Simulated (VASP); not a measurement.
**How strain moves the gap of Bi2Te3 (Tellurobismuthite)**

How do the gap and the pressure of Bi2Te3 (Tellurobismuthite) answer to a change of volume or shape? All runs use PBEsol. Left out of this account: 1 further run (self-consistent run: a reference on another mesh). The start is a cell from a database of measured crystal structures.

Calculated with VASP 6.6.1; PBEsol; plane waves and PAW (Bi_d, Te).

This is a report of a sequence of runs, with most program output left out.

### 1. The starting structure

The structure is trigonal, space group R-3m (No. 166). The conventional cell has a = 4.386 Å, b = 4.386 Å, c = 30.497 Å, α = 90.00°, β = 90.00°, γ = 120.00°. Nearest to Bi lie 6 Te at 3.07 to 3.25 Å. Te has 6 Bi at 3.25 Å nearest. Te has 3 Bi at 3.07 Å nearest. Farther neighbours and most contacts between anions are not listed.

Structure file:

```xyz
5
Lattice="-4.3860 0.0000 0.0000 2.1930 -3.7984 0.0000 2.1930 1.2661 10.1657" Properties=species:S:1:pos:R:3 pbc="T T T"
Bi   -2.1930   -1.2661    2.0331
Bi    2.1930   -1.2661    8.1325
Te    0.0000    0.0000    0.0000
Te    0.0000    0.0000    6.3891
Te    0.0000   -2.5323    3.7765
```

### 2. Bands, cell as listed

Levels along the symmetry lines show where the bands peak and cross; KPOINTS_OPT computes them in the converged potential. PBEsol restores the gradient expansion of exchange and is tuned for the cells of solids.

The input, INCAR:

```
SYSTEM = Bi2Te3
PREC = Accurate
ENCUT = 400
EDIFF = 1E-06
NELM = 100
ISMEAR = -1
SIGMA = 0.05
LREAL = .FALSE.
ALGO = Normal
GGA = PS
NBANDS = 39
LORBIT = 11
LWAVE = .FALSE.
LCHARG = .FALSE.
KPAR = 4
```

The input, POSCAR:

```
Bi2Te3
1.0
   -4.3860000000      0.0000000000      0.0000000000
    2.1930000000     -3.7983874210      0.0000000000
    2.1930000000      1.2661291403     10.1656666667
Bi Te
2 3
Direct
    0.8000000000      0.4000000000      0.2000000000
    0.2000000000      0.6000000000      0.8000000000
    0.0000000000      0.0000000000      0.0000000000
    0.4190000000      0.2095000000      0.6285000000
    0.5810000000      0.7905000000      0.3715000000
```

The input, KPOINTS:

```
Automatic mesh
0
Gamma
8 8 8
0 0 0
```

The input, KPOINTS_OPT:

```
Line mode
16
Line-mode
Reciprocal
  0.00000000   0.00000000   0.00000000 GAMMA
  0.00000000  -0.50000000   0.00000000 L

  0.00000000  -0.50000000   0.00000000 L
 -0.35401678  -0.32299161   0.17700839 B1

 -0.32299161  -0.32299161  -0.17700839 B
  0.00000000   0.00000000  -0.50000000 Z

  0.00000000   0.00000000  -0.50000000 Z
  0.00000000   0.00000000   0.00000000 GAMMA

  0.00000000   0.00000000   0.00000000 GAMMA
 -0.33850420  -0.33850420   0.33850420 X

 -0.33850420  -0.32299161   0.00000000 Q
 -0.50000000   0.00000000   0.00000000 F

 -0.50000000   0.00000000   0.00000000 F
 -0.48448741   0.00000000  -0.17700839 P1

 -0.48448741   0.00000000  -0.17700839 P1
  0.00000000   0.00000000  -0.50000000 Z

  0.00000000  -0.50000000   0.00000000 L
  0.00000000  -0.48448741  -0.33850420 P
```

PAW data sets: Bi_d and Te (PBE family, release 64).

Launch:

```bash
mpirun -np 4 vasp_std
```

It took 90 s on 4 MPI ranks of Intel Xeon 6975P-C (Granite Rapids), shared host; peak memory 2 GiB; 4.8 min of CPU time.

Spin-orbit coupling is off here; with elements this heavy it splits and shifts levels by tenths of an eV or more. The cell is typed on its shortest vectors, so the axes of tensors and the coordinates of k-points follow the printed cell and not the standard setting. The PAW data sets were made with PBE, which is usual practice but a small mismatch for other functionals.

Numbers from this step:

```
SCF cycles                        : 13
electrons                         : 48
bands                             : 39
irreducible k-points              : 65
symmetry operations               : 12
free energy (TOTEN)               : -20.29 eV
energy at zero smearing           : -20.29 eV
Fermi energy                      : 6.184 eV
pressure                          : -0.6011 GPa
metallic                          : no
least gap on mesh and path        : 0.2247 eV
least direct gap on mesh and path : 0.2247 eV
valence top at k                  : 0, 0, 0
conduction bottom at k            : 0, 0, 0
least direct gap at k             : 0, 0, 0
```

The electronic bands at the labelled points (eV, zero at the valence-band top; v1 is the highest filled band, c1 the lowest empty one):

| point | v4 | v3 | v2 | v1 | c1 | c2 | c3 | c4 |
| --- | --- | --- | --- | --- | --- | --- | --- | --- |
| Γ | -1.70 | -0.86 | -0.86 | 0.00 | 0.22 | 0.63 | 0.63 | 1.93 |
| 0.47 of the way | -1.93 | -0.99 | -0.87 | -0.56 | 0.98 | 1.38 | 1.49 | 2.39 |
| L | -2.91 | -2.43 | -0.91 | -0.51 | 0.52 | 1.04 | 2.73 | 2.73 |
| 0.47 of the way | -2.40 | -2.16 | -1.87 | -1.56 | 2.06 | 2.12 | 2.71 | 2.84 |
| B1 | -2.57 | -1.96 | -0.98 | -0.78 | 1.17 | 1.43 | 2.51 | 3.22 |
| jump to B | -2.57 | -1.96 | -0.98 | -0.78 | 1.17 | 1.43 | 2.51 | 3.22 |
| 0.47 of the way | -1.59 | -1.52 | -1.27 | -1.22 | 1.61 | 1.91 | 1.97 | 2.25 |
| Z | -1.41 | -1.15 | -1.15 | -0.45 | 0.80 | 1.12 | 1.12 | 1.63 |
| 0.53 of the way | -1.56 | -0.97 | -0.97 | -0.26 | 0.53 | 0.81 | 0.81 | 1.83 |
| Γ | -1.70 | -0.86 | -0.86 | 0.00 | 0.22 | 0.63 | 0.63 | 1.93 |
| 0.47 of the way | -2.39 | -0.76 | -0.71 | -0.43 | 0.76 | 1.22 | 1.32 | 2.66 |
| X | -2.99 | -1.63 | -1.39 | -0.65 | 1.04 | 1.99 | 2.04 | 3.62 |
| jump to Q | -2.99 | -1.63 | -1.39 | -0.65 | 1.04 | 1.99 | 2.04 | 3.62 |
| 0.47 of the way | -3.18 | -0.94 | -0.60 | -0.57 | 0.83 | 0.88 | 1.23 | 3.31 |
| F | -2.02 | -1.83 | -1.55 | -0.96 | 0.82 | 1.48 | 2.05 | 2.62 |
| 0.53 of the way | -2.24 | -1.60 | -1.48 | -1.05 | 0.92 | 1.41 | 1.91 | 2.58 |
| P1 | -2.48 | -1.36 | -1.34 | -1.24 | 1.14 | 1.27 | 1.68 | 2.55 |
| 0.47 of the way | -2.25 | -1.37 | -0.92 | -0.58 | 0.95 | 1.19 | 1.93 | 2.65 |
| Z | -1.41 | -1.15 | -1.15 | -0.45 | 0.80 | 1.12 | 1.12 | 1.63 |
| jump to L | -2.91 | -2.43 | -0.91 | -0.51 | 0.52 | 1.04 | 2.73 | 2.73 |
| 0.47 of the way | -2.78 | -2.00 | -1.04 | -0.78 | 0.79 | 1.21 | 2.08 | 2.64 |
| P | -2.48 | -1.36 | -1.34 | -1.24 | 1.14 | 1.27 | 1.68 | 2.55 |

Of the projections kept (Bi, Te), the largest for each band there; the rest of the weight can lie on other orbitals:

| point | v4 | v3 | v2 | v1 | c1 | c2 | c3 | c4 |
| --- | --- | --- | --- | --- | --- | --- | --- | --- |
| Γ | Te 0.72 | Te 0.93 | Te 0.93 | Te 0.77 | Bi 0.67 | Bi 0.72 | Bi 0.72 | Te 0.53 |
| L | Te 0.66 | Te 0.85 | Te 0.93 | Te 0.81 | Bi 0.65 | Bi 0.64 | Te 0.66 | Te 0.61 |
| B1 | Te 0.53 | Te 0.86 | Te 0.87 | Te 0.78 | Bi 0.54 | Bi 0.60 | Te 0.57 | Bi 0.53 |
| B | Te 0.53 | Te 0.86 | Te 0.87 | Te 0.78 | Bi 0.54 | Bi 0.61 | Te 0.57 | Bi 0.53 |
| Z | Te 0.60 | Te 0.94 | Te 0.94 | Te 0.57 | Te 0.64 | Bi 0.58 | Bi 0.58 | Bi 0.64 |
| Γ | Te 0.72 | Te 0.93 | Te 0.93 | Te 0.77 | Bi 0.67 | Bi 0.72 | Bi 0.72 | Te 0.53 |

Force by atom:

| atom | x (eV/Å) | y (eV/Å) | z (eV/Å) | size |
| --- | --- | --- | --- | --- |
| Bi1 | 0.000 | 0.000 | 0.038 | 0.038 |
| Bi2 | 0.000 | 0.000 | -0.038 | 0.038 |
| Te3 | 0.000 | 0.000 | 0.000 | 0.000 |
| Te4 | 0.000 | 0.000 | 0.101 | 0.101 |
| Te5 | 0.000 | 0.000 | -0.101 | 0.101 |

The gap is 0.22 eV, direct at Γ.

### 3. Bands, volume times 1.04

The cell is expanded evenly, with fractional positions held.

INCAR is that of step 2.

Edit POSCAR of step 2 so:

```diff
@@ -2,5 +2,5 @@
 1.0
-   -4.3860000000      0.0000000000      0.0000000000
-    2.1930000000     -3.7983874210      0.0000000000
-    2.1930000000      1.2661291403     10.1656666667
+   -4.4437171452      0.0000000000      0.0000000000
+    2.2218585726     -3.8483719349      0.0000000000
+    2.2218585726      1.2827906449     10.2994407795
 Bi Te
```

KPOINTS is that of step 2.

KPOINTS_OPT is that of step 2.

Launch:

```bash
mpirun -np 4 vasp_std
```

Elapsed: 92 s, on 4 MPI ranks; peak memory 2.1 GiB; 4.9 min of CPU time.

Numbers from this step:

```yaml
free_energy_toten: -20.23 eV
energy_at_zero_smearing: -20.23 eV
fermi_energy: 5.678 eV
pressure: -2.423 GPa
least_gap_on_mesh_and_path: 0.2471 eV
least_direct_gap_on_mesh_and_path: 0.2471 eV
```

Electronic bands along the path, in eV, zero at the valence-band top; v1 is the highest filled band, c1 the lowest empty one:

| point | v4 | v3 | v2 | v1 | c1 | c2 | c3 | c4 |
| --- | --- | --- | --- | --- | --- | --- | --- | --- |
| Γ | -1.57 | -0.76 | -0.76 | 0.00 | 0.25 | 0.70 | 0.70 | 1.95 |
| 0.47 of the way | -1.81 | -0.89 | -0.81 | -0.51 | 1.00 | 1.39 | 1.51 | 2.35 |
| L | -2.72 | -2.26 | -0.81 | -0.46 | 0.57 | 1.09 | 2.67 | 2.78 |
| 0.47 of the way | -2.23 | -2.01 | -1.73 | -1.45 | 2.03 | 2.10 | 2.65 | 2.77 |
| B1 | -2.41 | -1.81 | -0.88 | -0.71 | 1.18 | 1.45 | 2.45 | 3.14 |
| jump to B | -2.41 | -1.81 | -0.88 | -0.71 | 1.18 | 1.45 | 2.45 | 3.14 |
| 0.53 of the way | -1.60 | -1.40 | -1.12 | -1.11 | 1.49 | 2.00 | 2.08 | 2.12 |
| Z | -1.29 | -1.03 | -1.03 | -0.44 | 0.83 | 1.16 | 1.16 | 1.65 |
| 0.47 of the way | -1.42 | -0.89 | -0.89 | -0.30 | 0.60 | 0.91 | 0.91 | 1.81 |
| Γ | -1.57 | -0.76 | -0.76 | 0.00 | 0.25 | 0.70 | 0.70 | 1.95 |
| 0.47 of the way | -2.23 | -0.67 | -0.64 | -0.38 | 0.79 | 1.21 | 1.32 | 2.62 |
| X | -2.81 | -1.50 | -1.28 | -0.58 | 1.07 | 1.95 | 2.02 | 3.52 |
| jump to Q | -2.81 | -1.50 | -1.28 | -0.58 | 1.07 | 1.95 | 2.02 | 3.52 |
| 0.47 of the way | -2.98 | -0.84 | -0.55 | -0.50 | 0.88 | 0.92 | 1.26 | 3.34 |
| F | -1.89 | -1.73 | -1.41 | -0.87 | 0.88 | 1.52 | 2.03 | 2.57 |
| 0.47 of the way | -2.07 | -1.54 | -1.36 | -0.94 | 0.96 | 1.47 | 1.92 | 2.57 |
| P1 | -2.33 | -1.26 | -1.23 | -1.12 | 1.18 | 1.30 | 1.69 | 2.59 |
| 0.47 of the way | -2.09 | -1.26 | -0.82 | -0.53 | 0.93 | 1.21 | 1.93 | 2.64 |
| Z | -1.29 | -1.03 | -1.03 | -0.44 | 0.83 | 1.16 | 1.16 | 1.65 |
| jump to L | -2.72 | -2.26 | -0.81 | -0.46 | 0.57 | 1.09 | 2.67 | 2.78 |
| 0.47 of the way | -2.59 | -1.85 | -0.93 | -0.72 | 0.82 | 1.25 | 2.06 | 2.71 |
| P | -2.33 | -1.26 | -1.23 | -1.12 | 1.18 | 1.30 | 1.69 | 2.59 |

Of the projections kept (Bi, Te), the largest for each band there; the rest of the weight can lie on other orbitals:

| point | v4 | v3 | v2 | v1 | c1 | c2 | c3 | c4 |
| --- | --- | --- | --- | --- | --- | --- | --- | --- |
| Γ | Te 0.72 | Te 0.94 | Te 0.94 | Te 0.78 | Bi 0.68 | Bi 0.72 | Bi 0.72 | Te 0.53 |
| L | Te 0.66 | Te 0.86 | Te 0.94 | Te 0.82 | Bi 0.66 | Bi 0.65 | Te 0.60 | Te 0.64 |
| B1 | Te 0.53 | Te 0.87 | Te 0.88 | Te 0.80 | Bi 0.55 | Bi 0.61 | Te 0.57 | Bi 0.53 |
| B | Te 0.53 | Te 0.87 | Te 0.88 | Te 0.80 | Bi 0.55 | Bi 0.61 | Te 0.57 | Bi 0.53 |
| Z | Te 0.60 | Te 0.95 | Te 0.95 | Te 0.57 | Te 0.63 | Bi 0.58 | Bi 0.58 | Bi 0.64 |
| Γ | Te 0.72 | Te 0.94 | Te 0.94 | Te 0.78 | Bi 0.68 | Bi 0.72 | Bi 0.72 | Te 0.53 |

Force by atom:

| atom | x (eV/Å) | y (eV/Å) | z (eV/Å) | size |
| --- | --- | --- | --- | --- |
| Bi1 | 0.000 | 0.000 | 0.132 | 0.132 |
| Bi2 | 0.000 | 0.000 | -0.132 | 0.132 |
| Te3 | 0.000 | 0.000 | 0.000 | 0.000 |
| Te4 | 0.000 | 0.000 | 0.331 | 0.331 |
| Te5 | 0.000 | 0.000 | -0.331 | 0.331 |

The gap is 0.25 eV, direct at Γ. That is +0.02 eV from the cell as listed. The pressure is -2.42 GPa.

### 4. Bands, volume times 1.08

INCAR is that of step 3.

Edit POSCAR of step 3 so:

```diff
@@ -2,5 +2,5 @@
 1.0
-   -4.4437171452      0.0000000000      0.0000000000
-    2.2218585726     -3.8483719349      0.0000000000
-    2.2218585726      1.2827906449     10.2994407795
+   -4.4999727013      0.0000000000      0.0000000000
+    2.2499863506     -3.8970906756      0.0000000000
+    2.2499863506      1.2990302252     10.4298272892
 Bi Te
```

KPOINTS is that of step 3.

KPOINTS_OPT is that of step 3.

Launch:

```bash
mpirun -np 4 vasp_std
```

Elapsed: 94 s, on 4 MPI ranks; peak memory 2.1 GiB.

Numbers from this step:

* free energy (TOTEN): -20.10 eV
* energy at zero smearing: -20.10 eV
* Fermi energy: 5.213 eV
* pressure: -3.872 GPa
* least gap on mesh and path: 0.266 eV
* least direct gap on mesh and path: 0.266 eV

Electronic bands along the path, in eV, zero at the valence-band top; v1 is the highest filled band, c1 the lowest empty one:

| point | v4 | v3 | v2 | v1 | c1 | c2 | c3 | c4 |
| --- | --- | --- | --- | --- | --- | --- | --- | --- |
| Γ | -1.45 | -0.67 | -0.67 | 0.00 | 0.27 | 0.76 | 0.76 | 1.96 |
| 0.53 of the way | -1.92 | -0.77 | -0.76 | -0.57 | 1.01 | 1.43 | 1.45 | 2.48 |
| L | -2.54 | -2.09 | -0.71 | -0.42 | 0.60 | 1.14 | 2.61 | 2.81 |
| 0.47 of the way | -2.08 | -1.87 | -1.60 | -1.34 | 1.99 | 2.08 | 2.58 | 2.71 |
| B1 | -2.26 | -1.68 | -0.80 | -0.65 | 1.18 | 1.46 | 2.38 | 3.07 |
| jump to B | -2.26 | -1.68 | -0.80 | -0.65 | 1.18 | 1.46 | 2.38 | 3.07 |
| 0.47 of the way | -1.33 | -1.32 | -1.08 | -1.06 | 1.59 | 1.89 | 1.95 | 2.19 |
| Z | -1.19 | -0.93 | -0.93 | -0.43 | 0.85 | 1.18 | 1.18 | 1.65 |
| 0.53 of the way | -1.32 | -0.77 | -0.77 | -0.25 | 0.57 | 0.91 | 0.91 | 1.84 |
| Γ | -1.45 | -0.67 | -0.67 | 0.00 | 0.27 | 0.76 | 0.76 | 1.96 |
| 0.53 of the way | -2.26 | -0.84 | -0.77 | -0.34 | 0.92 | 1.41 | 1.47 | 2.74 |
| X | -2.65 | -1.38 | -1.18 | -0.53 | 1.10 | 1.92 | 1.99 | 3.42 |
| jump to Q | -2.65 | -1.38 | -1.18 | -0.53 | 1.10 | 1.92 | 1.99 | 3.42 |
| 0.47 of the way | -2.79 | -0.75 | -0.51 | -0.44 | 0.92 | 0.95 | 1.28 | 3.33 |
| F | -1.77 | -1.63 | -1.28 | -0.79 | 0.94 | 1.55 | 2.00 | 2.53 |
| 0.47 of the way | -1.95 | -1.45 | -1.23 | -0.85 | 1.01 | 1.49 | 1.91 | 2.54 |
| P1 | -2.18 | -1.18 | -1.11 | -1.02 | 1.21 | 1.32 | 1.69 | 2.60 |
| 0.47 of the way | -1.95 | -1.16 | -0.72 | -0.48 | 0.92 | 1.23 | 1.92 | 2.62 |
| Z | -1.19 | -0.93 | -0.93 | -0.43 | 0.85 | 1.18 | 1.18 | 1.65 |
| jump to L | -2.54 | -2.09 | -0.71 | -0.42 | 0.60 | 1.14 | 2.61 | 2.81 |
| 0.47 of the way | -2.42 | -1.71 | -0.83 | -0.66 | 0.84 | 1.28 | 2.04 | 2.75 |
| P | -2.18 | -1.18 | -1.11 | -1.02 | 1.21 | 1.32 | 1.69 | 2.60 |

Of the projections kept (Bi, Te), the largest for each band there; the rest of the weight can lie on other orbitals:

| point | v4 | v3 | v2 | v1 | c1 | c2 | c3 | c4 |
| --- | --- | --- | --- | --- | --- | --- | --- | --- |
| Γ | Te 0.73 | Te 0.95 | Te 0.95 | Te 0.78 | Bi 0.69 | Bi 0.72 | Bi 0.72 | Te 0.52 |
| L | Te 0.66 | Te 0.87 | Te 0.94 | Te 0.83 | Bi 0.66 | Bi 0.65 | Te 0.60 | Te 0.63 |
| B1 | Te 0.53 | Te 0.88 | Te 0.88 | Te 0.81 | Bi 0.56 | Bi 0.61 | Te 0.56 | Bi 0.54 |
| B | Te 0.53 | Te 0.88 | Te 0.88 | Te 0.81 | Bi 0.56 | Bi 0.61 | Te 0.56 | Bi 0.54 |
| Z | Te 0.61 | Te 0.95 | Te 0.95 | Te 0.57 | Te 0.63 | Bi 0.59 | Bi 0.59 | Bi 0.60 |
| Γ | Te 0.73 | Te 0.95 | Te 0.95 | Te 0.78 | Bi 0.69 | Bi 0.72 | Bi 0.72 | Te 0.52 |

Force by atom:

| atom | x (eV/Å) | y (eV/Å) | z (eV/Å) | size |
| --- | --- | --- | --- | --- |
| Bi1 | 0.000 | 0.000 | 0.213 | 0.213 |
| Bi2 | 0.000 | 0.000 | -0.213 | 0.213 |
| Te3 | 0.000 | 0.000 | 0.000 | 0.000 |
| Te4 | 0.000 | 0.000 | 0.529 | 0.529 |
| Te5 | 0.000 | 0.000 | -0.529 | 0.529 |

The gap is 0.27 eV, direct at Γ. That is +0.04 eV from the cell as listed. The pressure is -3.87 GPa.

### 5. Bands, sheared, principal strains -1.7, -0.2, +1.9 %

The cell is sheared at fixed volume, which lowers its symmetry.

INCAR is that of step 4.

Edit POSCAR of step 4 so:

```diff
@@ -2,5 +2,5 @@
 1.0
-   -4.4999727013      0.0000000000      0.0000000000
-    2.2499863506     -3.8970906756      0.0000000000
-    2.2499863506      1.2990302252     10.4298272892
+   -4.3764240000     -0.0482470000     -0.0316230000
+    2.1464290000     -3.8246710000      0.0211830000
+    2.2754350000      1.2926790000     10.0702560000
 Bi Te
```

KPOINTS is that of step 4.

The input, KPOINTS_OPT:

```
Line mode
16
Line-mode
Reciprocal
  0.00000000   0.00000000  -0.50000000 X
  0.00000000   0.00000000   0.00000000 GAMMA

  0.00000000   0.00000000   0.00000000 GAMMA
 -0.50000000   0.00000000   0.50000000 Y

 -0.50000000   0.00000000   0.00000000 L
  0.00000000   0.00000000   0.00000000 GAMMA

  0.00000000   0.00000000   0.00000000 GAMMA
  0.00000000   0.50000000   0.00000000 Z

  0.00000000   0.50000000  -0.50000000 N
  0.00000000   0.00000000   0.00000000 GAMMA

  0.00000000   0.00000000   0.00000000 GAMMA
 -0.50000000   0.50000000   0.50000000 M

 -0.50000000   0.50000000   0.00000000 R
  0.00000000   0.00000000   0.00000000 GAMMA
```

Launch:

```bash
mpirun -np 4 vasp_std
```

Wall time 2.7 min (4 MPI ranks); peak memory 5.6 GiB; 9.7 min of CPU time.

The path and its labels are those of the sheared lattice, so a letter need not mean the same point as in the unstrained cell.

This step gave:

- irreducible k-points: 260
- symmetry operations: 2
- free energy (TOTEN): -20.28 eV
- energy at zero smearing: -20.28 eV
- Fermi energy: 6.120 eV
- pressure: -0.5738 GPa
- least gap on mesh and path: 0.1485 eV
- least direct gap on mesh and path: 0.1485 eV

Electronic bands along the path, in eV, zero at the valence-band top; v1 is the highest filled band, c1 the lowest empty one:

| point | v4 | v3 | v2 | v1 | c1 | c2 | c3 | c4 |
| --- | --- | --- | --- | --- | --- | --- | --- | --- |
| X | -1.36 | -1.25 | -1.11 | -0.45 | 0.74 | 1.10 | 1.17 | 1.52 |
| 0.47 of the way | -1.49 | -1.08 | -0.97 | -0.31 | 0.52 | 0.81 | 0.91 | 1.71 |
| Γ | -1.64 | -0.92 | -0.84 | 0.00 | 0.15 | 0.56 | 0.67 | 1.87 |
| 0.53 of the way | -2.15 | -0.92 | -0.82 | -0.59 | 1.05 | 1.42 | 1.50 | 2.51 |
| Y | -2.86 | -2.35 | -0.84 | -0.42 | 0.60 | 1.12 | 2.79 | 2.92 |
| jump to L | -1.97 | -1.77 | -1.50 | -0.80 | 0.98 | 1.55 | 2.13 | 2.71 |
| 0.53 of the way | -1.68 | -1.29 | -1.20 | -1.08 | 1.47 | 1.68 | 1.82 | 2.29 |
| Γ | -1.64 | -0.92 | -0.84 | 0.00 | 0.15 | 0.56 | 0.67 | 1.87 |
| 0.47 of the way | -1.89 | -0.96 | -0.80 | -0.54 | 1.08 | 1.37 | 1.56 | 2.36 |
| Z | -2.86 | -2.37 | -0.84 | -0.39 | 0.61 | 1.14 | 2.80 | 2.86 |
| jump to N | -1.96 | -1.74 | -1.49 | -0.84 | 0.93 | 1.56 | 2.14 | 2.68 |
| 0.47 of the way | -1.89 | -1.42 | -1.36 | -1.26 | 1.59 | 1.81 | 2.21 | 2.48 |
| Γ | -1.64 | -0.92 | -0.84 | 0.00 | 0.15 | 0.56 | 0.67 | 1.87 |
| 0.53 of the way | -1.93 | -1.47 | -1.41 | -1.37 | 1.46 | 1.77 | 2.14 | 2.40 |
| M | -2.08 | -1.83 | -1.67 | -0.89 | 0.89 | 1.39 | 2.03 | 2.50 |
| jump to R | -3.06 | -2.39 | -0.98 | -0.57 | 0.39 | 0.96 | 2.70 | 2.82 |
| 0.53 of the way | -1.99 | -1.08 | -0.84 | -0.52 | 0.93 | 1.36 | 1.47 | 2.29 |
| Γ | -1.64 | -0.92 | -0.84 | 0.00 | 0.15 | 0.56 | 0.67 | 1.87 |

Of the projections kept (Bi, Te), the largest for each band there; the rest of the weight can lie on other orbitals:

| point | v4 | v3 | v2 | v1 | c1 | c2 | c3 | c4 |
| --- | --- | --- | --- | --- | --- | --- | --- | --- |
| X | Te 0.60 | Te 0.94 | Te 0.94 | Te 0.56 | Te 0.64 | Bi 0.56 | Bi 0.57 | Bi 0.63 |
| Γ | Te 0.72 | Te 0.93 | Te 0.93 | Te 0.77 | Bi 0.68 | Bi 0.71 | Bi 0.71 | Te 0.52 |
| Y | Te 0.66 | Te 0.85 | Te 0.93 | Te 0.81 | Bi 0.65 | Bi 0.65 | Te 0.66 | Te 0.61 |
| L | Te 0.79 | Te 0.56 | Te 0.95 | Te 0.86 | Bi 0.62 | Te 0.56 | Te 0.52 | Bi 0.54 |
| Γ | Te 0.72 | Te 0.93 | Te 0.93 | Te 0.77 | Bi 0.68 | Bi 0.71 | Bi 0.71 | Te 0.52 |
| Z | Te 0.66 | Te 0.85 | Te 0.93 | Te 0.81 | Bi 0.65 | Bi 0.65 | Te 0.66 | Te 0.61 |

Force by atom:

| atom | x (eV/Å) | y (eV/Å) | z (eV/Å) | size |
| --- | --- | --- | --- | --- |
| Bi1 | 0.0085 | 0.0126 | 0.0410 | 0.0437 |
| Bi2 | -0.0085 | -0.0126 | -0.0410 | 0.0437 |
| Te3 | 0.0000 | 0.0000 | 0.0000 | 0.0000 |
| Te4 | 0.0225 | 0.0314 | 0.0663 | 0.0768 |
| Te5 | -0.0225 | -0.0314 | -0.0663 | 0.0768 |

The gap is 0.15 eV, direct at Γ. That is -0.08 eV from the cell as listed. The pressure is -0.57 GPa, and the symmetry operations fall from 12 to 2.

(Continued in part 2 of 2.)

[Lines on the potential files, build, host, timing and source positions are cut from VASP's logs without a mark.]

[Logs are printed without paths, hosts, clocks, repeated set-up lines and the standing remarks that a program may print on its own settings, such as how far it seeks lower states.]

[Hosts, paths, dates, database ids (printed as entryN), source tags and the programs' standing remarks are cut or masked in the printed files.]

[A measured line is paired with the nearest computed mode of its activity, which favours agreement.]

[In band tables of VASP the shares of atoms and orbitals are scaled to a sum of 1 inside the atoms' spheres.]
